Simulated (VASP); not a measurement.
# YSb (Fmmm) in VASP: single point with PBEsol

Aim: the single point of YSb with PBEsol.

Program: VASP 6.6.1. These are calculated values, not measurements. Logs are shortened: lines on timing, memory, paths and dates and some standing lists are left out, and cuts for length are marked.

## (1) The cell of the first run

The structure is orthorhombic, space group Fmmm (No. 69). The conventional cell has a = 5.842 Å, b = 6.190 Å, c = 6.538 Å, α = 90.00°, β = 90.00°, γ = 90.00°. Y (site symmetry mmm) has 6 Sb at 2.92 to 3.27 Å within 3.8 Å. Within 3.8 Å of Sb (site symmetry mmm) lie 6 Y at 2.92 to 3.27 Å.

## (2) Single point, PBEsol (strain +0.0562 x Voigt [1, -1, 0, 0, 0, 0])

Contents of INCAR:

```
SYSTEM = YSb
PREC = Accurate ; ENCUT = 520
EDIFF = 1E-6 ; ISMEAR = 0
SIGMA = 0.15 ; LREAL = .FALSE.
LASPH = .TRUE. ; NELM = 100
ALGO = Normal ; ISIF = 2
LWAVE = .FALSE. ; LCHARG = .FALSE.
GGA = PS ; NBANDS = 15
```

Contents of KPOINTS:

```
regular mesh
0
G
  14 14 14
  0 0 0
```

Contents of POSCAR:

```
YSb
1.0
    0.0000000000      2.9210610000      3.0950000000
    3.2689390000      0.0000000000      3.0950000000
    3.2689390000      2.9210610000      0.0000000000
Y Sb
1 1
Direct
    0.5000000000      0.5000000000      0.5000000000
    0.0000000000      0.0000000000      0.0000000000
```

Potentials or basis: VASP PAW PBE potentials, release 64 (Y_sv, Sb).

On the command line:

```
$ cat potpaw_PBE.64/Y_sv/POTCAR potpaw_PBE.64/Sb/POTCAR > POTCAR
$ mpirun -np 1 vasp_std > vasp.out
```

OUTCAR:

```text
SYSTEM = YSb
   PREC = Accurate
   ENCUT = 520
   EDIFF = 1E-6
   ISMEAR = 0
   LREAL = .FALSE.
   LASPH = .TRUE.
   NELM = 100
   ISIF = 2
   GGA = PS

 ion  position               nearest neighbor table
   1  0.500  0.500  0.500-   2 2.92   2 2.92   2 3.10   2 3.10   2 3.27   2 3.27
   2  0.000  0.000  0.000-   1 2.92   1 2.92   1 3.10   1 3.10   1 3.27   1 3.27

  LATTYP: Found a face centered orthorhombic cell.
 ALAT       =     5.8421220000
 B/A-ratio  =     1.0595465141
 C/A-ratio  =     1.1190930282

  Lattice vectors:

 A1 = (  -3.2689390000,   0.0000000000,  -3.0950000000)
 A2 = (  -3.2689390000,   2.9210610000,   0.0000000000)
 A3 = (   0.0000000000,   2.9210610000,  -3.0950000000)

Analysis of symmetry for initial positions (statically):
=====================================================================
 Subroutine PRICEL returns:
 Original cell was already a primitive cell.

 Routine SETGRP: Setting up the symmetry group for a
 face centered orthorhombic supercell.

 Subroutine GETGRP returns: Found  8 space group operations
 (whereof  8 operations were pure point group operations)
 out of a pool of  8 trial point group operations.

The static configuration has the point symmetry D_2h.

Analysis of symmetry for dynamics (positions and initial velocities):
=====================================================================
 Subroutine PRICEL returns:
 Original cell was already a primitive cell.

 Routine SETGRP: Setting up the symmetry group for a
 face centered orthorhombic supercell.

 Subroutine GETGRP returns: Found  8 space group operations
 (whereof  8 operations were pure point group operations)
 out of a pool of  8 trial point group operations.

The dynamic configuration has the point symmetry D_2h.

 Subroutine INISYM returns: Found  8 space group operations
 (whereof  8 operations are pure point group operations),
 and found     1 'primitive' translations

----------------------------------------------------------------------------------------

                                     Primitive cell

  volume of cell :      59.1069

  direct lattice vectors                    reciprocal lattice vectors
     0.000000000  2.921061000  3.095000000    -0.152954827  0.171170681  0.161550889
     3.268939000  0.000000000  3.095000000     0.152954827 -0.171170681  0.161550889
     3.268939000  2.921061000  0.000000000     0.152954827  0.171170681 -0.161550889

  length of vectors
     4.255775178  4.501664935  4.383897758     0.280701391  0.280701391  0.280701391
[... 86 lines left out ...]
   NFREE  =      0    steps in history (QN), initial steepest desc. (CG)
   ISIF   =      2    stress and relaxation
   ISYM   =      2    0-nonsym 1-usesym 2-fastsym
   POTIM  = 0.5000    time-step for ionic-motion
   TEBEG  =    0.0;   TEEND  =   0.0 temperature during run
   PSTRESS=    0.0 pullay stress
   NELECT =      16.0000    total number of electrons
   NUPDOWN=      -1.0000    fix difference up-down
   EMIN   =  10.00;   EMAX   =-10.00  energy-range for DOS
   EFERMI =   0.00;   METHOD = LEGACY
   ISMEAR =     0;   SIGMA  =   0.15  broadening in eV -4-tet -1-fermi 0-gaus
   EFERMI_NEDOS =   21; number of points for ismear=-14 and -15
   IALGO  =     38    algorithm
   IMIX   =      4    mixing-type and parameters
     AMIX     =   0.40;   BMIX     =  1.00
     AMIX_MAG =   1.60;   BMIX_MAG =  1.00
  volume/ion in A,a.u.               =      29.55       199.44
  Fermi-wavevector in a.u.,A,eV,Ry     =   1.059015  2.001248 15.259109  1.121513
  Thomas-Fermi vector in A             =   2.194345
   LORBIT       =      0    0 simple, 1 ext, 2 COOP (PROOUT), +10 PAW based schemes
   GGA     = PS    functional components
   LHFCALC =     F    Hartree Fock is set to
   AEXX    =    0.0000 exact exchange contribution
   IVDW    =     0    specifies the selected vdW correction
   LEPSILON=     F    determine dielectric tensor
   LRPA    =     F    only Hartree local field effects (RPA)
 non-spin polarized calculation
 Gauss-broadening in eV      SIGMA  =   0.15
  energy-cutoff  :      520.00
  volume of cell :       59.11
 maximum number of plane-waves:      1616
   NGX = 15   NGY = 17   NGZ = 17

 number of electron      16.0000000 magnetization

 Free energy of the ion-electron system (eV)
  ---------------------------------------------------
  ext. energy  EPLUGINS =         0.00000000
  ---------------------------------------------------
  free energy    TOTEN  =       -13.61878903 eV

  energy without entropy =      -13.61519742  energy(sigma->0) =      -13.61699323

 E-fermi :   5.0391     XC(G=0):  -9.7901

 val. band max:        5.0332623298   @ k =   0.4286  -0.0714   0.3571
 cond. band min:       5.0414790124   @ k =   0.0714  -0.0000   0.0000
 fundamental gap:      0.0082166827
 Fermi energy:         5.0390693181

 k-point     1 :       0.0000    0.0000    0.0000
  band No.  band energies     occupation
      1     -37.7259      2.00000
      2     -17.7437      2.00000
      3     -17.7089      2.00000
      4     -17.7077      2.00000
      5      -4.8773      2.00000
      6       5.6630      0.00000
      7       5.7497      0.00000
      8       5.7706      0.00000
      9       5.9086      0.00000
     10       6.1065      0.00000
     11       6.3361      0.00000
     12       6.4771      0.00000
     13       6.8025      0.00000
     14       9.3160      0.00000
[... 401 lines left out ...]
      2     -17.7687      2.00000
      3     -17.7457      2.00000
      4     -17.7167      2.00000
      5      -4.2005      2.00000
      6       2.5324      2.00000
      7       3.9171      2.00000
      8       4.2252      2.00000
      9       5.9981      0.00000
     10       7.0939      0.00000
     11       7.5422      0.00000
     12       8.4614      0.00000
     13       9.6047      0.00000
     14      11.5131      0.00000
     15      12.6922      0.00000

 [... further k-points ...]
[... 5 lines left out ...]
  --------------------------------------------------------------------------------------
  -------------------------------------------------------------------------------------
  Total       -2.5792051      2.8858470     -0.7936905      0.0000000     -0.0000000      0.0000000
  in kB      -69.9130688     78.2250388    -21.5141235      0.0000000     -0.0000000      0.0000000
  external PRESSURE =      -4.4007179 kB  Pullay stress =       0.0000000 kB

 VOLUME and BASIS-vectors are now :
 -----------------------------------------------------------------------------
  energy-cutoff  :      520.00
  volume of cell :       59.11
      direct lattice vectors                 reciprocal lattice vectors
     0.000000000  2.921061000  3.095000000    -0.152954827  0.171170681  0.161550889
     3.268939000  0.000000000  3.095000000     0.152954827 -0.171170681  0.161550889
     3.268939000  2.921061000  0.000000000     0.152954827  0.171170681 -0.161550889

 POSITION                                       TOTAL-FORCE (eV/Angst)
 -----------------------------------------------------------------------------------
      3.26894      2.92106      3.09500         0.000000     -0.000000     -0.000000
      0.00000      0.00000      0.00000         0.000000      0.000000      0.000000
 -----------------------------------------------------------------------------------
    total drift:                                0.000000     -0.000000      0.000000

  FREE ENERGIE OF THE ION-ELECTRON SYSTEM (eV)
  ---------------------------------------------------
  free  energy   TOTEN  =       -13.6187890300 eV

  energy  without entropy=      -13.6151974228  energy(sigma->0) =      -13.61699323
```

stdout:

```text
POSCAR found type information on POSCAR Y Sb
 POSCAR found :  2 types and       2 ions
 scaLAPACK will be used
 -----------------------------------------------------------------------------
|                                                                             |
|                                                                             |
|     You enforced a specific xc type in the INCAR file but a different       |
|     I HOPE YOU KNOW WHAT YOU ARE DOING!                                     |
|                                                                             |
 -----------------------------------------------------------------------------

 LDA part: xc-table for (Slater+PW92), standard interpolation
 POSCAR, INCAR and KPOINTS ok, starting setup
 FFT: planning ... GRIDC
 FFT: planning ... GRID_SOFT
 FFT: planning ... GRID
 WAVECAR not read
 entering main loop
```

Run time: 8.6 min. Hardware: 1 thread of Oxide Virtual Turin-like, shared host; peak memory 0.54 GiB.

What came out:

```
Free energy            : -13.6188 eV
Pressure               : -0.4 GPa
Band gap on the k mesh : zero (band 8 reaches 5.77 eV, above the bottom of band 9 at 4.53 eV)
```

Stress tensor (GPa, compression positive):
```
-6.99  0.00  0.00
 0.00  7.82  0.00
 0.00  0.00 -2.15
```

Caveat: the cell differs from its parent crystal (strain +0.0562 x Voigt [1, -1, 0, 0, 0, 0]); the PAW data sets were made with another functional, which shifts forces and pressure a little; spin-orbit coupling is left out, which moves the levels of the heavy elements.
